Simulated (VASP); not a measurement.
# Ta3Re (Fm-3m) in VASP: notebook, part 3 of 3

VASP 6.6.1. Earlier steps stand in the parts before.

**5. Single point, r2SCAN**

This run uses another cell than the first one, of 17.99 Å³/atom.

File POSCAR:

```
Ta3Re
1.0
    0.0000000000      3.3010138460      3.3010138460
    3.3010138460      0.0000000000      3.3010138460
    3.3010138460      3.3010138460      0.0000000000
Ta Re
3 1
Direct
    0.2500000000      0.2500000000      0.2500000000
    0.7500000000      0.7500000000      0.7500000000
    0.5000000000      0.5000000000      0.5000000000
    0.0000000000      0.0000000000      0.0000000000
```

File INCAR.step1:

```
SYSTEM = Ta3Re
PREC = Accurate
ENCUT = 660
ISMEAR = -1
SIGMA = 0.1
LREAL = .False.
LASPH = .True.
NELM = 120
NBANDS = 28
GGA = PE
ALGO = Normal
EDIFF = 1E-5
LWAVE = .True.
LCHARG = .False.
GGA_COMPAT = .False.
```

File INCAR.step2:

```
SYSTEM = Ta3Re
PREC = Accurate
ENCUT = 660
EDIFF = 1E-6
ISMEAR = -1
SIGMA = 0.1
LREAL = .False.
LASPH = .True.
NELM = 120
ALGO = Normal
ISIF = 2
LWAVE = .False.
LCHARG = .False.
METAGGA = R2SCAN
LMIXTAU = .True.
NBANDS = 28
ISTART = 1
GGA_COMPAT = .False.
```

File KPOINTS:

```
regular mesh
0
Gamma
  6 6 6
  0 0 0
```

Potentials or basis: VASP PAW PBE potentials, release 64 (Ta_pv, Re).

On the command line:

```bash
$ cat potpaw_PBE.64/Ta_pv/POTCAR potpaw_PBE.64/Re/POTCAR > POTCAR
$ cp INCAR.step1 INCAR
$ mpirun -np 1 vasp_std > vasp.out
$ cp INCAR.step2 INCAR
$ mpirun -np 1 vasp_std > vasp.out
```

OUTCAR:

```text
SYSTEM = Ta3Re
   PREC = Accurate
   ENCUT = 660
   EDIFF = 1E-6
   ISMEAR = -1
   LREAL = .False.
   LASPH = .True.
   NELM = 120
   ISIF = 2
   METAGGA = R2SCAN
   ISTART = 1

 ion  position               nearest neighbor table
   1  0.250  0.250  0.250-   4 2.86   4 2.86   4 2.86   3 2.86   4 2.86   3 2.86   3 2.86   3 2.86
                             2 3.30   2 3.30   2 3.30   2 3.30   2 3.30   2 3.30
   2  0.750  0.750  0.750-   3 2.86   3 2.86   3 2.86   3 2.86   4 2.86   4 2.86   4 2.86   4 2.86
                             1 3.30   1 3.30   1 3.30   1 3.30   1 3.30   1 3.30
   3  0.500  0.500  0.500-   1 2.86   1 2.86   1 2.86   1 2.86   2 2.86   2 2.86   2 2.86   2 2.86
                             4 3.30   4 3.30   4 3.30   4 3.30   4 3.30   4 3.30
   4  0.000  0.000  0.000-   2 2.86   2 2.86   2 2.86   1 2.86   2 2.86   1 2.86   1 2.86   1 2.86
                             3 3.30   3 3.30   3 3.30   3 3.30   3 3.30   3 3.30

  LATTYP: Found a face centered cubic cell.
 ALAT       =     6.6020276920

  Lattice vectors:

 A1 = (   0.0000000000,   3.3010138460,   3.3010138460)
 A2 = (   3.3010138460,   0.0000000000,   3.3010138460)
 A3 = (   3.3010138460,   3.3010138460,   0.0000000000)

Analysis of symmetry for initial positions (statically):
=====================================================================
 Subroutine PRICEL returns:
 Original cell was already a primitive cell.

 Routine SETGRP: Setting up the symmetry group for a
 face centered cubic supercell.

 Subroutine GETGRP returns: Found 48 space group operations
 (whereof 48 operations were pure point group operations)
 out of a pool of 48 trial point group operations.

The static configuration has the point symmetry O_h .

Analysis of symmetry for dynamics (positions and initial velocities):
=====================================================================
 Subroutine PRICEL returns:
 Original cell was already a primitive cell.

 Routine SETGRP: Setting up the symmetry group for a
 face centered cubic supercell.

 Subroutine GETGRP returns: Found 48 space group operations
 (whereof 48 operations were pure point group operations)
 out of a pool of 48 trial point group operations.

The dynamic configuration has the point symmetry O_h .

 Subroutine INISYM returns: Found 48 space group operations
 (whereof 48 operations are pure point group operations),
 and found     1 'primitive' translations

----------------------------------------------------------------------------------------

                                     Primitive cell

  volume of cell :      71.9403

  direct lattice vectors                    reciprocal lattice vectors
     0.000000000  3.301013846  3.301013846    -0.151468616  0.151468616  0.151468616
     3.301013846  0.000000000  3.301013846     0.151468616 -0.151468616  0.151468616
     3.301013846  3.301013846  0.000000000     0.151468616  0.151468616 -0.151468616

  length of vectors
     4.668338551  4.668338551  4.668338551     0.262351339  0.262351339  0.262351339

  position of ions in fractional coordinates (direct lattice)
     0.250000000  0.250000000  0.250000000
     0.750000000  0.750000000  0.750000000
     0.500000000  0.500000000  0.500000000
     0.000000000  0.000000000  0.000000000

  ion indices of the primitive-cell ions
   primitive index   ion index
                 1           1
                 2           2
[... 26 lines left out ...]

 Found     16 irreducible k-points:

 Following reciprocal coordinates:
            Coordinates               Weight
  0.000000  0.000000  0.000000      1.000000
  0.166667  0.000000  0.000000      8.000000
  0.333333  0.000000  0.000000      8.000000
  0.500000  0.000000  0.000000      4.000000
  0.166667  0.166667  0.000000      6.000000
  0.333333  0.166667  0.000000     24.000000
[... 8 lines left out ...]
 -0.333333  0.333333  0.166667     24.000000
 -0.333333  0.500000  0.166667     12.000000
   k-points           NKPTS =     16   k-points in BZ     NKDIM =     16   number of bands    NBANDS=     28
   number of dos      NEDOS =    301   number of ions     NIONS =      4
   total plane-waves  NPLWV =  64000
   dimension x,y,z NGX =    40 NGY =   40 NGZ =   40
   dimension x,y,z NGXF=    80 NGYF=   80 NGZF=   80
   ions per type =               3   1
   NGX,Y,Z   is equivalent  to a cutoff of  14.24, 14.24, 14.24 a.u.
   NGXF,Y,Z  is equivalent  to a cutoff of  28.49, 28.49, 28.49 a.u.
 SYSTEM =  Ta3Re
   PREC   = accura    normal or accurate (medium, high low for compatibility)
   ISTART =      1    job   : 0-new  1-cont  2-samecut
   ICHARG =      0    charge: 1-file 2-atom 10-const
   ISPIN  =      1    spin polarized calculation?
   LNONCOLLINEAR =      F non collinear calculations
   LSORBIT =      F    spin-orbit coupling
   LASPH  =      T    aspherical Exc in radial PAW
   ENCUT  =  660.0 eV  48.51 Ry    6.96 a.u.   9.78  9.78  9.78*2*pi/ulx,y,z
   NELM   =    120;   NELMIN=  2; NELMDL=  0     # of ELM steps
   EDIFF  = 0.1E-05   stopping-criterion for ELM
   LREAL  =      F    real-space projection
   EDIFFG = 0.1E-04   stopping-criterion for IOM
   NSW    =      0    number of steps for IOM
   IBRION =     -1    ionic relax: 0-MD 1-quasi-New 2-CG
   NFREE  =      0    steps in history (QN), initial steepest desc. (CG)
   ISIF   =      2    stress and relaxation
   ISYM   =      2    0-nonsym 1-usesym 2-fastsym
   POTIM  = 0.5000    time-step for ionic-motion
   TEBEG  =    0.0;   TEEND  =   0.0 temperature during run
   PSTRESS=    0.0 pullay stress
   NELECT =      40.0000    total number of electrons
   NUPDOWN=      -1.0000    fix difference up-down
   EMIN   =  10.00;   EMAX   =-10.00  energy-range for DOS
   EFERMI =   0.00;   METHOD = LEGACY
   ISMEAR =    -1;   SIGMA  =   0.10  broadening in eV -4-tet -1-fermi 0-gaus
   EFERMI_NEDOS =   21; number of points for ismear=-14 and -15
   IALGO  =     38    algorithm
   IMIX   =      4    mixing-type and parameters
     AMIX     =   0.40;   BMIX     =  1.00
     AMIX_MAG =   1.60;   BMIX_MAG =  1.00
  volume/ion in A,a.u.               =      17.99       121.37
  Fermi-wavevector in a.u.,A,eV,Ry     =   1.346183  2.543917 24.656601  1.812209
  Thomas-Fermi vector in A             =   2.474036
   LORBIT       =      0    0 simple, 1 ext, 2 COOP (PROOUT), +10 PAW based schemes
   METAGGA = R2SCAN    functional components
   LHFCALC =     F    Hartree Fock is set to
   AEXX    =    0.0000 exact exchange contribution
   IVDW    =     0    specifies the selected vdW correction
   LEPSILON=     F    determine dielectric tensor
   LRPA    =     F    only Hartree local field effects (RPA)
 non-spin polarized calculation
  energy-cutoff  :      660.00
  volume of cell :       71.94
 maximum number of plane-waves:      2790
   NGX = 19   NGY = 19   NGZ = 19

 number of electron      39.9999998 magnetization

 Free energy of the ion-electron system (eV)
  ---------------------------------------------------
  ext. energy  EPLUGINS =         0.00000000
  ---------------------------------------------------
  free energy    TOTEN  =      -199.07603378 eV

  energy without entropy =     -198.98113444  energy(sigma->0) =     -199.02858411

 E-fermi :   5.4657     XC(G=0): -13.7751

 val. band max:        5.4540051563   @ k =   0.1667   0.0000   0.0000
 cond. band min:       5.5205740011   @ k =  -0.3333   0.5000   0.1667
 fundamental gap:      0.0665688448
 Fermi energy:         5.4657346475

 k-point     1 :       0.0000    0.0000    0.0000
  band No.  band energies     occupation
      1     -29.7577      2.00000
      2     -29.7577      2.00000
      3     -29.7577      2.00000
      4     -29.7195      2.00000
      5     -29.7195      2.00000
      6     -29.7195      2.00000
[... 485 lines left out ...]
     27       9.7819      0.00000
     28       9.8484      0.00000

------------------------ aborting loop because EDIFF is reached ----------------------------------------

  FORCE on cell =-STRESS in cart. coord.  units (eV):
  Direction    XX          YY          ZZ          XY          YZ          ZX
  --------------------------------------------------------------------------------------
  -------------------------------------------------------------------------------------
  Total       -5.9604033     -5.9604033     -5.9604033      0.0000000     -0.0000000      0.0000000
  in kB     -132.7437838   -132.7437838   -132.7437838      0.0000000     -0.0000000      0.0000000
  external PRESSURE =    -132.7437838 kB  Pullay stress =       0.0000000 kB

 VOLUME and BASIS-vectors are now :
 -----------------------------------------------------------------------------
  energy-cutoff  :      660.00
  volume of cell :       71.94
      direct lattice vectors                 reciprocal lattice vectors
     0.000000000  3.301013846  3.301013846    -0.151468616  0.151468616  0.151468616
     3.301013846  0.000000000  3.301013846     0.151468616 -0.151468616  0.151468616
     3.301013846  3.301013846  0.000000000     0.151468616  0.151468616 -0.151468616

 POSITION                                       TOTAL-FORCE (eV/Angst)
 -----------------------------------------------------------------------------------
      1.65051      1.65051      1.65051         0.000000      0.000000      0.000000
      4.95152      4.95152      4.95152         0.000000     -0.000000     -0.000000
      3.30101      3.30101      3.30101        -0.000000     -0.000000     -0.000000
      0.00000      0.00000      0.00000        -0.000000     -0.000000     -0.000000
 -----------------------------------------------------------------------------------
    total drift:                               -0.000000     -0.000000      0.000000

  FREE ENERGIE OF THE ION-ELECTRON SYSTEM (eV)
  ---------------------------------------------------
  free  energy   TOTEN  =      -199.0760337785 eV

  energy  without entropy=     -198.9811344350  energy(sigma->0) =     -199.02858411
```

Wall time 3.2 min (1 thread of Intel Xeon Platinum 8375C at 2.90GHz (Ice Lake), shared host); peak memory 0.27 GiB.

Results:

```yaml
Free_energy: -199.0760 eV
Pressure: -13.3 GPa
Band_gap_on_the_k_mesh: zero (bands 20 and 21 overlap by 2.10 eV)
```

Caveat: the cell stands under tension; the PAW data sets were made with another functional, which shifts forces and pressure a little; spin-orbit coupling is left out, which moves the levels of the heavy elements.

**6. Summary**

```csv
cell,gap on the mesh (eV),pressure (GPa)
"a = 4.579 Å, angles 60.0°, 4 atoms",none,-0.4
"a = 4.609 Å, angles 60.0°, 4 atoms",none,-5.1
"a = 4.639 Å, angles 60.0°, 4 atoms",none,-9.4
"a = 4.668 Å, angles 60.0°, 4 atoms",none,-13.3
```

Alike in all rows: task single point; level r2SCAN; potentials or basis VASP PAW PBE potentials, release 64 (Ta_pv, Re); no spin polarisation; k mesh 6 × 6 × 6; cutoff (eV) 660; smearing fermi-dirac 0.1 eV.

Caveats: the PAW data sets were made with another functional, which shifts forces and pressure a little; spin-orbit coupling is left out, which moves the levels of the heavy elements; the cell stands under tension (at least some runs).

Absolute energies hang on the potentials; compare differences alone.
